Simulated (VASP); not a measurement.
# NiS (P6_3/mmc) in VASP: single point with r2SCAN+U

Aim: the single point of NiS with r2SCAN+U.

All numbers are computed with VASP 6.6.1; they aren't measurements. Logs are shortened: lines on timing, memory, paths and dates and some standing lists are left out, and cuts for length are marked.

### 1 The cell of the first run

It takes space group P6_3/mmc (No. 194, hexagonal). The conventional cell has a = 3.425 Å, b = 3.425 Å, c = 5.340 Å, α = 90.00°, β = 90.00°, γ = 120.00°. Within 3.2 Å of Ni (site symmetry -3m) lie 6 S at 2.39 Å and 2 Ni at 2.67 Å. Within 3.5 Å of S (site symmetry -6m2) lie 6 Ni at 2.39 Å and 12 S at 3.32 to 3.43 Å.

### 2 Single point, r2SCAN+U, collinear spin, ferromagnetic start

The input, POSCAR:

```
NiS
1.0
    3.4250012100      0.0000000000      0.0000000000
   -1.7125006100      2.9661380600      0.0000000000
    0.0000000000      0.0000000000      5.3399998700
Ni S
2 2
Direct
    0.0000000000      0.0000000000      0.0000000000
    0.0000000000      0.0000000000      0.5000000000
    0.3333333333      0.6666666667      0.2500000000
    0.6666666667      0.3333333333      0.7500000000
```

The input, INCAR.step1:

```
ALGO = Normal
EDIFF = 1E-4
ENCUT = 520
GGA = PE
ISMEAR = 0
ISPIN = 2
LASPH = True
LCHARG = False
LDAU = True
LDAUJ = 0 0
LDAUL = 2 -1
LDAUTYPE = 2
LDAUU = 3 0
LMAXMIX = 4
LREAL = False
LWAVE = True
MAGMOM = -0.58 -0.58 0.06 0.06
NBANDS = 28
NELM = 150
PREC = Accurate
SIGMA = 0.05
```

The input, INCAR.step2:

```
ALGO = Normal
EDIFF = 1E-6
ENCUT = 520
ISIF = 2
ISMEAR = 0
ISPIN = 2
ISTART = 1
LASPH = True
LCHARG = True
LDAU = True
LDAUJ = 0 0
LDAUL = 2 -1
LDAUPRINT = 1
LDAUTYPE = 2
LDAUU = 3 0
LELF = True
LMAXMIX = 4
LMIXTAU = True
LORBIT = 11
LREAL = False
LVHAR = True
LWAVE = False
MAGMOM = -0.58 -0.58 0.06 0.06
METAGGA = R2SCAN
NBANDS = 28
NELM = 150
PREC = Accurate
SIGMA = 0.05
```

The input, KPOINTS:

```
k-points
0
Gamma
  6 6 4
```

Potentials or basis: VASP PAW PBE potentials, release 64 (Ni, S).

Started as:

```bash
> cat potpaw_PBE.64/Ni/POTCAR potpaw_PBE.64/S/POTCAR > POTCAR
> cp INCAR.step1 INCAR
> mpirun -np 1 vasp_std > vasp.out
> cp INCAR.step2 INCAR
> mpirun -np 1 vasp_std > vasp.out
```

OUTCAR:

```text
EDIFF = 1E-6
   ENCUT = 520
   ISIF = 2
   ISMEAR = 0
   ISPIN = 2
   ISTART = 1
   LASPH = True
   LORBIT = 11
   LREAL = False
   METAGGA = R2SCAN
   NELM = 150
   PREC = Accurate

 ion  position               nearest neighbor table
   1  0.000  0.000  0.000-   4 2.39   3 2.39   4 2.39   3 2.39   4 2.39   3 2.39   2 2.67   2 2.67

   2  0.000  0.000  0.500-   4 2.39   3 2.39   4 2.39   3 2.39   4 2.39   3 2.39   1 2.67   1 2.67

   3  0.333  0.667  0.250-   1 2.39   2 2.39   1 2.39   2 2.39   1 2.39   2 2.39
   4  0.667  0.333  0.750-   1 2.39   2 2.39   1 2.39   2 2.39   1 2.39   2 2.39

  LATTYP: Found a hexagonal cell.
 ALAT       =     3.4250012100
 C/A-ratio  =     1.5591234988

  Lattice vectors:

 A1 = (   3.4250012100,   0.0000000000,   0.0000000000)
 A2 = (  -1.7125006100,   2.9661380600,   0.0000000000)
 A3 = (   0.0000000000,   0.0000000000,   5.3399998700)

Analysis of symmetry for initial positions (statically):
=====================================================================
 Subroutine PRICEL returns:
 Original cell was already a primitive cell.

 Routine SETGRP: Setting up the symmetry group for a
 hexagonal supercell.

 Subroutine GETGRP returns: Found 24 space group operations
 (whereof 12 operations were pure point group operations)
 out of a pool of 24 trial point group operations.

The static configuration has the point symmetry D_3d.
 The point group associated with its full space group is D_6h.

Analysis of symmetry for dynamics (positions and initial velocities):
=====================================================================
 Subroutine PRICEL returns:
 Original cell was already a primitive cell.

 Routine SETGRP: Setting up the symmetry group for a
 hexagonal supercell.

 Subroutine GETGRP returns: Found 24 space group operations
 (whereof 12 operations were pure point group operations)
 out of a pool of 24 trial point group operations.

The dynamic configuration has the point symmetry D_3d.
 The point group associated with its full space group is D_6h.

Analysis of structural, dynamic, and magnetic symmetry:
=====================================================================
 Subroutine PRICEL returns:
 Original cell was already a primitive cell.

 Routine SETGRP: Setting up the symmetry group for a
 hexagonal supercell.

 Subroutine GETGRP returns: Found 24 space group operations
 (whereof 12 operations were pure point group operations)
 out of a pool of 24 trial point group operations.

The overall configuration has the point symmetry D_3d.
 The point group associated with its full space group is D_6h.

 Subroutine INISYM returns: Found 24 space group operations
 (whereof 12 operations are pure point group operations),
 and found     1 'primitive' translations

----------------------------------------------------------------------------------------

                                     Primitive cell

  volume of cell :      54.2492

  direct lattice vectors                    reciprocal lattice vectors
     3.425001210  0.000000000  0.000000000     0.291970700  0.168569362  0.000000000
    -1.712500610  2.966138060  0.000000000     0.000000000  0.337138724  0.000000000
[... 154 lines left out ...]
  o =  0.7352  v =  0.0000  0.0000  0.0000  0.0000  0.0000  0.5216 -0.3475 -0.0000 -0.7397  0.2450      0.0000  0.0000  0.0000  0.0000  0.0000  0.0000  0.0000  0.0000  0.0000  0.0000
  o =  0.7352  v =  0.0000  0.0000  0.0000  0.0000  0.0000 -0.2450 -0.7397 -0.0000  0.3475  0.5216      0.0000  0.0000  0.0000  0.0000  0.0000  0.0000  0.0000  0.0000  0.0000  0.0000
  o =  0.9367  v =  0.7401  0.2448 -0.0000  0.5211  0.3476  0.0000  0.0000  0.0000  0.0000  0.0000      0.0000  0.0000  0.0000  0.0000  0.0000  0.0000  0.0000  0.0000  0.0000  0.0000
  o =  0.9367  v = -0.3476  0.5211 -0.0000 -0.2448  0.7401  0.0000  0.0000  0.0000  0.0000  0.0000      0.0000  0.0000  0.0000  0.0000  0.0000  0.0000  0.0000  0.0000  0.0000  0.0000
  o =  0.9367  v =  0.0000  0.0000  0.0000  0.0000  0.0000  0.7397  0.2450 -0.0000  0.5216  0.3475      0.0000  0.0000  0.0000  0.0000  0.0000  0.0000  0.0000  0.0000  0.0000  0.0000
  o =  0.9367  v =  0.0000  0.0000  0.0000  0.0000  0.0000 -0.3475  0.5216 -0.0000 -0.2450  0.7397      0.0000  0.0000  0.0000  0.0000  0.0000  0.0000  0.0000  0.0000  0.0000  0.0000
  o =  0.9400  v =  0.0000  0.0000  1.0000  0.0000  0.0000  0.0000  0.0000  0.0000  0.0000  0.0000      0.0000  0.0000  0.0000  0.0000  0.0000  0.0000  0.0000  0.0000  0.0000  0.0000
  o =  0.9400  v =  0.0000  0.0000  0.0000  0.0000  0.0000  0.0000  0.0000  1.0000  0.0000  0.0000      0.0000  0.0000  0.0000  0.0000  0.0000  0.0000  0.0000  0.0000  0.0000  0.0000

atom =   2  type =  1  l = 2

 onsite density matrix

spin component  1

  0.8698 -0.0000  0.0000 -0.0950 -0.0000
 -0.0000  0.8017 -0.0000 -0.0000 -0.0950
  0.0000 -0.0000  0.9400 -0.0000  0.0000
 -0.0950 -0.0000 -0.0000  0.8017  0.0000
 -0.0000 -0.0950  0.0000  0.0000  0.8698

spin component  2

  0.8698 -0.0000  0.0000 -0.0949 -0.0000
 -0.0000  0.8021 -0.0000 -0.0000 -0.0949
  0.0000 -0.0000  0.9400 -0.0000  0.0000
 -0.0949 -0.0000 -0.0000  0.8021  0.0000
 -0.0000 -0.0949  0.0000  0.0000  0.8698

 occupancies and eigenvectors

  o =  0.7348  v =  0.5211  0.3476 -0.0000  0.7401  0.2448  0.0000  0.0000  0.0000  0.0000  0.0000      0.0000  0.0000  0.0000  0.0000  0.0000  0.0000  0.0000  0.0000  0.0000  0.0000
  o =  0.7348  v = -0.2448  0.7401 -0.0000 -0.3476  0.5211  0.0000  0.0000  0.0000  0.0000  0.0000      0.0000  0.0000  0.0000  0.0000  0.0000  0.0000  0.0000  0.0000  0.0000  0.0000
  o =  0.7352  v =  0.0000  0.0000  0.0000  0.0000  0.0000  0.5216  0.3475 -0.0000  0.7397  0.2450      0.0000  0.0000  0.0000  0.0000  0.0000  0.0000  0.0000  0.0000  0.0000  0.0000
  o =  0.7352  v =  0.0000  0.0000  0.0000  0.0000  0.0000 -0.2450  0.7397 -0.0000 -0.3475  0.5216      0.0000  0.0000  0.0000  0.0000  0.0000  0.0000  0.0000  0.0000  0.0000  0.0000
  o =  0.9367  v =  0.7401 -0.2448 -0.0000 -0.5211  0.3476  0.0000  0.0000  0.0000  0.0000  0.0000      0.0000  0.0000  0.0000  0.0000  0.0000  0.0000  0.0000  0.0000  0.0000  0.0000
  o =  0.9367  v = -0.3476 -0.5211 -0.0000  0.2448  0.7401  0.0000  0.0000  0.0000  0.0000  0.0000      0.0000  0.0000  0.0000  0.0000  0.0000  0.0000  0.0000  0.0000  0.0000  0.0000
  o =  0.9367  v =  0.0000  0.0000  0.0000  0.0000  0.0000  0.7397 -0.2450 -0.0000 -0.5216  0.3475      0.0000  0.0000  0.0000  0.0000  0.0000  0.0000  0.0000  0.0000  0.0000  0.0000
  o =  0.9367  v =  0.0000  0.0000  0.0000  0.0000  0.0000 -0.3475 -0.5216 -0.0000  0.2450  0.7397      0.0000  0.0000  0.0000  0.0000  0.0000  0.0000  0.0000  0.0000  0.0000  0.0000
  o =  0.9400  v =  0.0000 -0.0000  1.0000 -0.0000  0.0000  0.0000  0.0000  0.0000  0.0000  0.0000      0.0000  0.0000  0.0000  0.0000  0.0000  0.0000  0.0000  0.0000  0.0000  0.0000
  o =  0.9400  v =  0.0000  0.0000  0.0000  0.0000  0.0000  0.0000 -0.0000  1.0000 -0.0000  0.0000      0.0000  0.0000  0.0000  0.0000  0.0000  0.0000  0.0000  0.0000  0.0000  0.0000

 number of electron      31.9999984 magnetization      -0.0018005

 Free energy of the ion-electron system (eV)
  ---------------------------------------------------
  ext. energy  EPLUGINS =         0.00000000
  ---------------------------------------------------
  free energy    TOTEN  =       -37.79169290 eV

  energy without entropy =      -37.78856746  energy(sigma->0) =      -37.79013018

 E-fermi :   8.2441     XC(G=0): -12.4158

 val. band max:        8.2206248052   @ k =   0.3333  -0.0000   0.5000
 cond. band min:       8.2714384086   @ k =   0.1667   0.0000   0.0000
 fundamental gap:      0.0508136034
 Fermi energy:         8.2440627910

 spin component 1

 k-point     1 :       0.0000    0.0000    0.0000
  band No.  band energies     occupation
      1      -8.0288      1.00000
      2      -5.7468      1.00000
      3       0.3696      1.00000
      4       3.3147      1.00000
      5       3.3147      1.00000
      6       4.3755      1.00000
[... 640 lines left out ...]
     27      21.7243      0.00000
     28      21.7243      0.00000
 Fermi energy:         8.2440627910

 spin component 2

 k-point     1 :       0.0000    0.0000    0.0000
  band No.  band energies     occupation
      1      -8.0289      1.00000
      2      -5.7468      1.00000
      3       0.3694      1.00000
      4       3.3135      1.00000
      5       3.3136      1.00000
      6       4.3754      1.00000
[... 640 lines left out ...]
     27      21.7241      0.00000
     28      21.7241      0.00000

------------------------ aborting loop because EDIFF is reached ----------------------------------------

  FORCE on cell =-STRESS in cart. coord.  units (eV):
  Direction    XX          YY          ZZ          XY          YZ          ZX
  --------------------------------------------------------------------------------------
  -------------------------------------------------------------------------------------
  Total       -2.0107335     -2.0107335     -2.4719706      0.0000000      0.0000000      0.0000000
  in kB      -59.3843150    -59.3843152    -73.0063337      0.0000001      0.0000000      0.0000000
  external PRESSURE =     -63.9249880 kB  Pullay stress =       0.0000000 kB

 VOLUME and BASIS-vectors are now :
 -----------------------------------------------------------------------------
  energy-cutoff  :      520.00
  volume of cell :       54.25
      direct lattice vectors                 reciprocal lattice vectors
     3.425001210  0.000000000  0.000000000     0.291970700  0.168569362  0.000000000
    -1.712500610  2.966138060  0.000000000     0.000000000  0.337138724  0.000000000
     0.000000000  0.000000000  5.339999870     0.000000000  0.000000000  0.187265922

 POSITION                                       TOTAL-FORCE (eV/Angst)
 -----------------------------------------------------------------------------------
      0.00000      0.00000      0.00000         0.000000      0.000000      0.000000
      0.00000      0.00000      2.67000         0.000000      0.000000      0.000000
     -0.00000      1.97743      1.33500         0.000000      0.000000     -0.000000
      1.71250      0.98871      4.00500        -0.000000     -0.000000      0.000000
 -----------------------------------------------------------------------------------
    total drift:                               -0.000000     -0.000000     -0.000000

  FREE ENERGIE OF THE ION-ELECTRON SYSTEM (eV)
  ---------------------------------------------------
  free  energy   TOTEN  =       -37.7916929035 eV

  energy  without entropy=      -37.7885674599  energy(sigma->0) =      -37.79013018

 total charge

# of ion       s       p       d       tot
------------------------------------------
    1        0.366   0.441   8.537   9.344
    2        0.366   0.441   8.537   9.344
    3        1.342   2.325   0.000   3.667
    4        1.342   2.325   0.000   3.667
--------------------------------------------------
tot          3.415   5.533  17.074  26.021

 magnetization (x)

# of ion       s       p       d       tot
------------------------------------------
    1       -0.000  -0.000  -0.001  -0.001
    2       -0.000  -0.000  -0.001  -0.001
    3       -0.000  -0.000   0.000  -0.000
    4       -0.000  -0.000   0.000  -0.000
--------------------------------------------------
tot         -0.000  -0.000  -0.002  -0.002
```

Run time: 4.7 min. Hardware: 1 thread of Intel Xeon Platinum 8488C (Sapphire Rapids), shared host; peak memory 0.23 GiB.

What came out:

```yaml
Free_energy: -37.7917 eV
Pressure: -6.4 GPa
Band_gap_on_the_k_mesh: zero (filled and empty bands overlap)
Net_moment: 0.00 μB per cell
Valence_electrons_inside_the_program's_atomic_spheres: Ni 9.34; S 3.67
```

Eigenvalues of the final occupation matrices:
```csv
site,spin,trace,eigenvalues
site 1 d,1,4.28,0.73 0.73 0.94 0.94 0.94
site 1 d,2,4.28,0.74 0.74 0.94 0.94 0.94
site 2 d,1,4.28,0.73 0.73 0.94 0.94 0.94
site 2 d,2,4.28,0.74 0.74 0.94 0.94 0.94
```

Caveat: the pressure is far from zero, so the cell isn’t at rest at this level; the potentials were made for another functional, which shifts forces and pressure. The state reached can hang on the start; a lower one may exist.
